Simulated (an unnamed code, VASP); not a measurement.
**Sn2Pt in two plane-wave programs**

Wanted: the spread between two codes on one cell, functional and k mesh. The cell is taken from a series of VASP runs on this material, whose earlier steps may have relaxed, scaled or displaced it; both programs get it as it stands.

Calculated with the unnamed code; plane waves, with VASP 6.6.1 beside it; relaxation of cell and atoms at LDA.

**1. Starting point**

Symmetry: Fm-3m, No. 225, cubic system. The conventional cell has a = 6.416 Å, b = 6.416 Å, c = 6.416 Å, α = 90.00°, β = 90.00°, γ = 90.00°. Pt has 8 Sn at 2.78 Å nearest. Nearest to Sn lie 4 Pt at 2.78 Å. Farther neighbours are not listed.

**2. The unnamed code: relaxation of cell and atoms, LDA**

The unnamed code runs on its default PAW (the set named soft_2) files.

The relaxed volume is the usual yardstick between codes: its relative difference is about their pressure difference at one cell divided by the bulk modulus.

Input file input.yaml:

```yaml
crystal:
  lattice:
    - [0.0, 3.2078665877, 3.2078665877]
    - [3.2078665877, 0.0, 3.2078665877]
    - [3.2078665877, 3.2078665877, 0.0]
  atoms:
    - { symbol: Pt, position: [0.0, 0.0, 0.0] }
    - { symbol: Sn, position: [0.75, 0.75, 0.75] }
    - { symbol: Sn, position: [0.25, 0.25, 0.25] }
hamiltonian:
  xc: lda
  pseudopotentials: { kind: paw }
kpoints:
  mp_grid: { grid: [10, 10, 10] }
scf:
  occupations: { method: methfessel_paxton, width: 0.15 }
relax:
  f_tol: 0.01
  max_steps: 60
  cell: { stress_tol: 0.05 }
output:
  forces: true
  stress: true
```

Launch:

```console
> dft run input.yaml --threads 4 --pin off --max-ram 9216MiB --backend cpu --events-out ev --progress --plain --runs-dir out
```

Numbers of over 12 decimals in the logs are rounded to 6 here.

The program printed:

```text
Engine: dft, aarch64-unknown-linux-gnu
Pseudopotentials: kind: paw
Pseudopotential: Pt, paw, valence charge 18, recommended cutoff 420 eV (normal), Pt.paw
Pseudopotential: Sn, paw, valence charge 14, recommended cutoff 420 eV (normal), Sn.paw
Functional definition: SPW92
  exchange = slater_x
  correlation = pw_c
Crystal: 3 atoms, lattice volume = 66.021 Å³
Basis set: ecut = 420 eV, 1243 PW (Γ)
Bands: 28, of which v1, the nominal top of the filled ones, is band 23 counted from 1 (22 counted from 0)
Symmetry: 48 space group operations
Space group: Fm-3m (ITA 225), of the structure as read, at distance tolerance 4.0e-5 Å
k-points: 47 of 1000
Non-local potential: Pt, projectors of the file, l = 0: 3, l = 1: 2, l = 2: 2, l = 3: 1
Non-local potential: Sn, projectors of the file, l = 0: 2, l = 1: 2, l = 2: 2, l = 3: 2
PAW form: soft (Blöchl's): semilocal exchange-correlation on the pseudo side does not see the compensation charge
PAW frozen core: Pt, regenerated for the run's functional, and the local potential with it (the file was generated under x = pbe(κ = 0.804, μ = 0.219515), c = pbe(β = 0.066725))
PAW frozen core: Sn, regenerated for the run's functional, and the local potential with it (the file was generated under x = pbe(κ = 0.804, μ = 0.219515), c = pbe(β = 0.066725))
PAW one-centre angular grid: Pt, 590 points (default); XC on 64 Gauss nodes
PAW one-centre angular grid: Sn, 590 points (default); XC on 64 Gauss nodes
Initial density: superposition of atomic densities (neutral atoms: chi_scale 0, normalization atom), corrected by the library's trained network
Initial wavefunctions: pseudopotential atomic-orbital guess
Functional: x = slater, c = lda
SCF iter   1: F=—  HF=-24005.466879 eV  |F-HF|=—  |Δ(HF+E_count)|=         —  Δρ=7.49e-3  dr2=2.26e-2  ethr=1.77e-3  ⟨swp⟩=6.0  Hψ=5486  notcnv=0
preconditioner: auto → none  [insulator: Δε(μ)=0.117 eV  Ē_g=17.056 eV  σ=0.150 eV  W_gap=0.58  n_scr=14 (ndim 8)  ℏωp=28.2 eV  f_vac=0.043  D(μ)=0.88/eV (n_scr^D=0)  ε∞_Penn≈3.7]
SCF iter   2: F=—  HF=-24005.462678 eV  |F-HF|=—  |Δ(HF+E_count)|=   4.20e-3  S|Δr|=    0.00e0  Δρ=4.36e-3  dr2=1.75e-2  ethr=4.92e-5  ⟨swp⟩=2.1  Hψ=2584  notcnv=0
SCF iter   3: F=—  HF=-24005.459937 eV  |F-HF|=—  |Δ(HF+E_count)|=   2.74e-3  S|Δr|=    0.00e0  Δρ=2.43e-3  dr2=4.02e-3  ethr=3.79e-5  ⟨swp⟩=2.0  Hψ=1648  notcnv=0
SCF iter   4: F=—  HF=-24005.459321 eV  |F-HF|=—  |Δ(HF+E_count)|=   6.16e-4  S|Δr|=    0.00e0  Δρ=1.08e-3  dr2=6.45e-4  ethr=8.74e-6  ⟨swp⟩=1.7  Hψ=1346  notcnv=0
SCF iter   5: F=—  HF=-24005.459215 eV  |F-HF|=—  |Δ(HF+E_count)|=   1.05e-4  S|Δr|=    0.00e0  Δρ=2.03e-4  dr2=2.08e-5  ethr=1.40e-6  ⟨swp⟩=2.1  Hψ=1470  notcnv=0
SCF iter   6: F=—  HF=-24005.459218 eV  |F-HF|=—  |Δ(HF+E_count)|=   2.23e-6  S|Δr|=    0.00e0  Δρ=1.80e-5  dr2=1.32e-7  ethr=4.52e-8  ⟨swp⟩=2.1  Hψ=1593  notcnv=0
SCF iter   7: F=-24005.459218 eV  HF=-24005.459218 eV  |F-HF|=1.96e-9  |Δ(HF+E_count)|=   3.17e-8  S|Δr|=    0.00e0  Δρ=1.80e-6  dr2=2.65e-9  ethr=2.17e-10  ⟨swp⟩=4.3  Hψ=4194  notcnv=0
SCF 1 converged in 7 iterations: F = -24005.459218 eV  dr2 = 2.65e-9
  greatest PAW one-centre occupation: 1.000 electrons in one spin orbital (limit 2), on the Pt atom at site 0 (counted from 0), in its partial waves of l = 0
relax step   1: F+E_penalty+E_count = -24005.45921776 eV  Δ(F+E_penalty+E_count) = +0.000e0 eV  max|allowed force component| = 1.850e-17 eV/Å  Δτ_max = 0.0000 Å  P = -0.344 GPa  Ω = 66.021 Å³  (7 SCF iters, dr2 threshold 1.00e-7 eV, accepted)
[...]
relax step   2: F+E_penalty+E_count = -24005.45901225 eV  Δ(F+E_penalty+E_count) = +2.055e-4 eV  max|allowed force component| = 8.943e-17 eV/Å  Δτ_max = 0.0000 Å  P = +0.600 GPa  Ω = 65.487 Å³  energy of the carried Pulay correction = +2.088e-4 eV  (5 SCF iters, dr2 threshold 2.96e-7 eV, rejected (line search))
[...]
relax step   3: F+E_penalty+E_count = -24005.45950599 eV  Δ(F+E_penalty+E_count) = -2.882e-4 eV  max|allowed force component| = 1.511e-16 eV/Å  Δτ_max = 0.0000 Å  P = -0.003 GPa  Ω = 65.825 Å³  energy of the carried Pulay correction = +7.628e-5 eV  (7 SCF iters, accepted)
[...]
relax step   4: F+E_penalty+E_count = -24005.45941623 eV  Δ(F+E_penalty+E_count) = +8.976e-5 eV  max|allowed force component| = 9.098e-17 eV/Å  Δτ_max = 0.0000 Å  P = -0.003 GPa  Ω = 65.825 Å³  stress off target by 2.57e-3 GPa  SCF on the basis re-selected at this cell (its energy is not comparable with the rows above)  (4 SCF iters)
basis re-selected at this cell: Δ(F+E_penalty+E_count) = +8.976e-5 eV, ΔP = +0.000 GPa vs the last step (what re-selecting the basis moved, of the pressure what is left beyond the Pulay correction that the steps carried, after the strain that the cell walked since its last selection, with what the two solves' SCF thresholds leave and, on support functions, any second-order correction that the steps lacked; it is no m [...]
SCF converged after 4 iterations
Stability not checked: this state was not tested for a lower state beside it, because cold or Methfessel-Paxton smearing, or corrected tetrahedra, fill the levels in a way that the test cannot read (fill_not_monotonic; see scf.lower_state_search)
Free energy (F): -24005.459416 eV
Harris-Foulkes:  -24005.459416 eV  (|F-HF|=1.46e-11)
Internal energy: -24005.459081 eV  (E = F + TS)
E sigma→0 (E₀):  -24005.459332 eV
Entropy (-TS):   -0.000335 eV (-0.112 meV/atom)
Fermi energy:    14.422305 eV
--- Per-component energies (eV) ---
  E_band       = -372.942867
  E_kinetic    = 1019.377475
  E_local      = -3791.369909  (includes V_loc(G=0)·N_el)
  E_nonlocal   = 151.167508
  E_hartree    = 1880.712887
  E_xc         = -1020.310054
  E_vxc        = -502.674964  (∫ρ·V_xc dr)
  E_paw        = -17170.859091  (= ΣΔE_a)
  E_vpaw       = -1010.868974  (= ΣTr[D̂ρ^β])
  E_aug_tail   = 0.000162  (compensation charges beyond the density's cutoff)
  E_ewald      = -5075.491725
  E_core_change = 1.313666  (= ΣΔE_core)
  E_smearing   = -0.000335  (= −TS)
  E_closure    = 0.000000  (closes the sum)
  Σ components = -24005.459416   (vs F -24005.459416, Δ=0.00e0)
--- Forces (eV/Å), atoms counted from 1 ---
  atom   1  Pt     0.00000000    -0.00000000     0.00000000
  atom   2  Sn     0.00000000    -0.00000000    -0.00000000
  atom   3  Sn    -0.00000000     0.00000000     0.00000000
  max |Σ_I F_I| component: 3.70e-17 eV/Å
--- Stress (GPa, compression-positive) ---
       -0.002569       0.000000       0.000000
        0.000000      -0.002569      -0.000000
        0.000000      -0.000000      -0.002569
  P = ⅓ Tr σ = -0.0026 GPa (-0.026 kbar)
--- Relaxed structure (3 steps of the walk, 2 accepted, 1 SCFs on fresh bases) ---
  F+E_penalty+E_count = -24005.45941623 eV   max|allowed force component| = 9.098e-17 eV/Å   (the final SCF, on the basis selected at the relaxed cell)
  cell:  # Å, volume = 65.8253 Å³
    - [0, 3.204702, 3.204702]
    - [3.204702, 0, 3.204702]
    - [3.204702, 3.204702, 0]
  atoms:
    - { symbol: Pt, position: [0, 0, 0] }
    - { symbol: Sn, position: [0.750000, 0.750000, 0.750000] }
    - { symbol: Sn, position: [0.25, 0.25, 0.25] }
```

Elapsed: 4.6 s, on 4 threads of Arm Neoverse V2, shared host; peak memory 0.4 GiB.

**3. VASP: relaxation of cell and atoms, LDA**

The same cell, functional (in two slightly different forms), mesh and smearing now go to VASP, with its own data sets and cutoff.

Lines of VASP's logs that name or quote its potential files are left out.

Input file INCAR:

```
SYSTEM = Sn2Pt
PREC = Accurate
ENCUT = 450
EDIFF = 1E-06
NELM = 100
ISMEAR = 1
SIGMA = 0.15
LREAL = .FALSE.
ALGO = Normal
GGA = CA
NBANDS = 25
LASPH = .TRUE.
LORBIT = 11
LWAVE = .FALSE.
LCHARG = .FALSE.
KPAR = 4
IBRION = 2
NSW = 50
ISIF = 3
EDIFFG = -0.006
```

Input file POSCAR:

```
Sn2Pt
1.0
    0.0000000000      3.2078665877      3.2078665877
    3.2078665877      0.0000000000      3.2078665877
    3.2078665877      3.2078665877      0.0000000000
Pt Sn
1 2
Direct
    0.0000000000      0.0000000000      0.0000000000
    0.7500000000      0.7500000000      0.7500000000
    0.2500000000      0.2500000000      0.2500000000
```

Input file KPOINTS:

```
Automatic mesh
0
Gamma
10 10 10
0 0 0
```

PAW data sets: Pt and Sn_d (LDA family, release 64).

Launch:

```console
> mpirun -np 4 vasp_std
```

The program printed:

```text
[banner, memory and clock lines left out]
running    4 mpi-ranks, on    1 nodes
 distrk:  each k-point on    1 cores,    4 groups
 distr:  one band on    1 cores,    1 groups

 POSCAR found type information on POSCAR PtSn
 POSCAR found :  2 types and       3 ions
 LDA part: xc-table for (Slater(with rela. corr.)+CA(PZ))
 , standard interpolation
 POSCAR, INCAR and KPOINTS ok, starting setup
 FFT: planning ... GRIDC
 FFT: planning ... GRID_SOFT
 FFT: planning ... GRID
 WAVECAR not read
 entering main loop
       N       E                     dE             d eps       ncg     rms          rms(c)
DAV:   1     0.328404309429E+03    0.32840E+03   -0.17714E+04  2392   0.213E+03
DAV:   2     0.177755039203E+02   -0.31063E+03   -0.30222E+03  2454   0.494E+02
DAV:   3    -0.172979626881E+02   -0.35073E+02   -0.34675E+02  2863   0.154E+02
DAV:   4    -0.183535137964E+02   -0.10556E+01   -0.10533E+01  2725   0.293E+01
DAV:   5    -0.183876670319E+02   -0.34153E-01   -0.34151E-01  3335   0.509E+00    0.825E+00
DAV:   6    -0.180280636486E+02    0.35960E+00   -0.14065E+00  2484   0.767E+00    0.380E+00
DAV:   7    -0.179273039494E+02    0.10076E+00   -0.19135E-01  3110   0.415E+00    0.236E+00
DAV:   8    -0.178916456530E+02    0.35658E-01   -0.70467E-02  2746   0.190E+00    0.268E-01
DAV:   9    -0.178910481954E+02    0.59746E-03   -0.47054E-03  2973   0.777E-01    0.174E-01
DAV:  10    -0.178910285494E+02    0.19646E-04   -0.71863E-04  2886   0.280E-01    0.313E-02
DAV:  11    -0.178910272369E+02    0.13126E-05   -0.45750E-05  2556   0.643E-02    0.888E-03
DAV:  12    -0.178910272824E+02   -0.45502E-07   -0.74167E-06  2800   0.311E-02
   1 F= -.17891027E+02 E0= -.17890923E+02  d E =-.178910E+02
 curvature:   0.00 expect dE= 0.000E+00 dE for cont linesearch  0.000E+00
 trial: gam= 0.00000 g(F)=  0.539E-47 g(S)=  0.369E-04 ort = 0.000E+00 (trialstep = 0.100E+01)
 search vector abs. value=  0.369E-04
 bond charge predicted
       N       E                     dE             d eps       ncg     rms          rms(c)
DAV:   1    -0.178917879358E+02   -0.76070E-03   -0.15612E-02  2766   0.173E+00    0.166E-01
DAV:   2    -0.178911283831E+02    0.65955E-03   -0.20941E-03  2611   0.495E-01    0.678E-02
DAV:   3    -0.178910246637E+02    0.10372E-03   -0.21845E-04  3062   0.197E-01    0.307E-02
DAV:   4    -0.178909960648E+02    0.28599E-04   -0.76471E-05  3136   0.118E-01    0.567E-03
DAV:   5    -0.178909942690E+02    0.17959E-05   -0.56186E-06  2472   0.261E-02    0.305E-03
DAV:   6    -0.178909940460E+02    0.22298E-06   -0.31391E-07  1232   0.490E-03
   2 F= -.17890994E+02 E0= -.17890870E+02  d E =0.332364E-04
 trial-energy change:    0.000033  1 .order    0.000019   -0.000037    0.000074
 step:   0.2042(harm=  0.3323)  dis= 0.00000  next Energy=   -17.891031 (dE=-0.365E-05)
 bond charge predicted
       N       E                     dE             d eps       ncg     rms          rms(c)
DAV:   1    -0.178915292545E+02   -0.53499E-03   -0.98954E-03  2770   0.138E+00    0.131E-01
DAV:   2    -0.178911128136E+02    0.41644E-03   -0.13077E-03  2606   0.393E-01    0.541E-02
DAV:   3    -0.178910471260E+02    0.65688E-04   -0.13690E-04  3058   0.157E-01    0.246E-02
DAV:   4    -0.178910288207E+02    0.18305E-04   -0.48112E-05  3133   0.933E-02    0.457E-03
DAV:   5    -0.178910276294E+02    0.11913E-05   -0.33579E-06  2072   0.207E-02    0.241E-03
DAV:   6    -0.178910274907E+02    0.13865E-06   -0.29149E-07  1215   0.520E-03
   3 F= -.17891027E+02 E0= -.17890919E+02  d E =-.208339E-06
 curvature:  -0.16 expect dE=-0.846E-07 dE for cont linesearch -0.846E-07
 trial: gam= 0.00000 g(F)=  0.129E-47 g(S)=  0.529E-06 ort =-0.442E-05 (trialstep = 0.841E+00)
 search vector abs. value=  0.529E-06
 reached required accuracy - stopping structural energy minimisation
```

Hardware: 4 MPI ranks of Intel Xeon Platinum 8488C (Sapphire Rapids), shared host.

From OUTCAR (step 3):

```text
ion  position               nearest neighbor table
   1  0.000  0.000  0.000-   2 2.78   2 2.78   2 2.78   2 2.78   3 2.78   3 2.78   3 2.78   3 2.78

  LATTYP: Found a face centered cubic cell.
 ALAT       =     6.4157331754

 Subroutine GETGRP returns: Found 48 space group operations
 (whereof 48 operations were pure point group operations)

The static configuration has the point symmetry O_h .

 Found     47 irreducible k-points:

   k-points           NKPTS =     47   k-points in BZ     NKDIM =     47   number of bands    NBANDS=     25

   dimension x,y,z NGX =    32 NGY =   32 NGZ =   32
   dimension x,y,z NGXF=    64 NGYF=   64 NGZF=   64

   ENCUT  =  450.0 eV  33.07 Ry    5.75 a.u.   7.85  7.85  7.85*2*pi/ulx,y,z

   NELECT =      38.0000    total number of electrons

 k-points in reciprocal lattice and weights: Automatic mesh
   0.00000000  0.00000000  0.00000000       0.001
   0.10000000  0.00000000  0.00000000       0.008
   0.20000000  0.00000000  0.00000000       0.008
   0.30000000  0.00000000  0.00000000       0.008
   0.40000000  0.00000000  0.00000000       0.008
   0.50000000  0.00000000  0.00000000       0.004
   0.10000000  0.10000000  0.00000000       0.006
   0.20000000  0.10000000  0.00000000       0.024
   0.30000000  0.10000000  0.00000000       0.024
[...]
-0.30000000  0.40000000  0.20000000       0.024
  -0.30000000  0.50000000  0.20000000       0.012

 average (electrostatic) potential at core
       1 -65.2047       2 -97.5634       3 -97.5634

 E-fermi :   9.4526

 k-point     1 :       0.0000    0.0000    0.0000
  band No.  band energies     occupation
    ...
     13       4.0917      2.00000
     14       4.0917      2.00000
     15       5.8024      2.00000
     16       5.8024      2.00000
     17       6.4488      2.00000
     18      11.8635     -0.00000
     19      11.8635     -0.00000
     20      11.8635     -0.00000
     21      12.1889     -0.00000
     22      12.1889     -0.00000
    ...

 k-point     2 :       0.1000    0.0000    0.0000
  band No.  band energies     occupation
    ...
     13       4.1443      2.00000
     14       4.1443      2.00000
     15       5.7740      2.00000
     16       5.7740      2.00000
     17       6.8420      2.00000
     18      10.2757     -0.00000
     19      11.2187     -0.00000
     20      11.2187     -0.00000
     21      12.4566      0.00000
     22      12.4966      0.00000
    ...

 k-point     3 :       0.2000    0.0000    0.0000
  band No.  band energies     occupation
    ...
     14       4.2822      2.00000
     15       5.7182      2.00000
     16       5.7182      2.00000
     17       7.2939      2.00000
     18       8.8949      2.00000
     19      10.3877     -0.00000
     20      10.3877     -0.00000
     21      11.9379     -0.00000
     22      12.4806      0.00000
     23      12.4806      0.00000
    ...

  Total        0.0033109      0.0033109      0.0033109      0.0000000      0.0000000     -0.0000000
  in kB        0.0803700      0.0803700      0.0803700      0.0000000      0.0000000     -0.0000000
  external PRESSURE =       0.0803700 kB  Pullay stress =       0.0000000 kB

  energy-cutoff  :      450.00
  volume of cell :       66.00
      direct lattice vectors                 reciprocal lattice vectors
    -0.000000000  3.207575156  3.207575156    -0.155880993  0.155880993  0.155880993
     3.207575156  0.000000000  3.207575156     0.155880993 -0.155880993  0.155880993
     3.207575156  3.207575156  0.000000000     0.155880993  0.155880993 -0.155880993

 POSITION                                       TOTAL-FORCE (eV/Angst)
 -----------------------------------------------------------------------------------
     -0.00000      0.00000      0.00000        -0.000000      0.000000      0.000000
      4.81136      4.81136      4.81136         0.000000      0.000000     -0.000000
      1.60379      1.60379      1.60379        -0.000000     -0.000000     -0.000000
 -----------------------------------------------------------------------------------
    total drift:                               -0.000000     -0.000000      0.000000

  FREE ENERGIE OF THE ION-ELECTRON SYSTEM (eV)
  ---------------------------------------------------
  free  energy   TOTEN  =       -17.8910274907 eV

  energy  without entropy=      -17.8907010021  energy(sigma->0) =      -17.89091866

 reached required accuracy - stopping structural energy minimisation

 total charge
# of ion       s       p       d       tot
------------------------------------------
    1        0.700   0.611   8.160   9.472
    2        1.189   1.095  10.037  12.322
    3        1.189   1.095  10.037  12.322
--------------------------------------------------
tot          3.079   2.802  28.235  34.115

[... 3 further parts left out ...]
```

**4. Side by side**

Known differences besides the potentials themselves: the two LDA forms differ slightly; both relaxations stop at a tolerance, which leaves soft axes loose, and VASP keeps its plane-wave basis; the data sets hold 46 valence electrons in the unnamed code (default PAW (the set named soft_2) files) and 38 in VASP; the cutoff is 420 eV in the unnamed code and 450 eV in VASP; VASP's log shows a relativistic correction to its local exchange, the unnamed code's none; the unnamed code adds a Pulay correction to the stress that steers its cell, VASP none. Total energies have different zeros and are not compared.

Both answers:

```csv
quantity,unnamed code,VASP,difference
volume (Å³),65.83,66.00,-0.27 %
"edge a after relaxation, in the typed setting (Å)",4.532,4.536,-0.09 %
```

The walks stopped with 0.00 GPa left in the unnamed code and 0.01 GPa in VASP; each walk ends within a tolerance, so the volume difference is uncertain by about these residues over the bulk modulus, most in soft cells.

**5. Results**

| Quantity | Value |
| --- | --- |
| difference in volume (relaxation of cell and atoms, LDA) | -0.27 % |

**Reading.** The difference in volume is -0.27 % (relaxation of cell and atoms, LDA), within the 1.2 % picked in this series as the mark of a large difference, as far as the stopping tolerances let one tell. How closely two codes agree says nothing of how well the functional describes the real material.

[Lines on the potential files, build, host, timing and source positions are cut from VASP's logs without a mark.]

[Logs are printed without paths, hosts, clocks, repeated set-up lines and the standing remarks that a program may print on its own settings, such as how far it seeks lower states.]

[Hosts, paths, dates, database ids (printed as entryN), source tags and the programs' standing remarks are cut or masked in the printed files.]
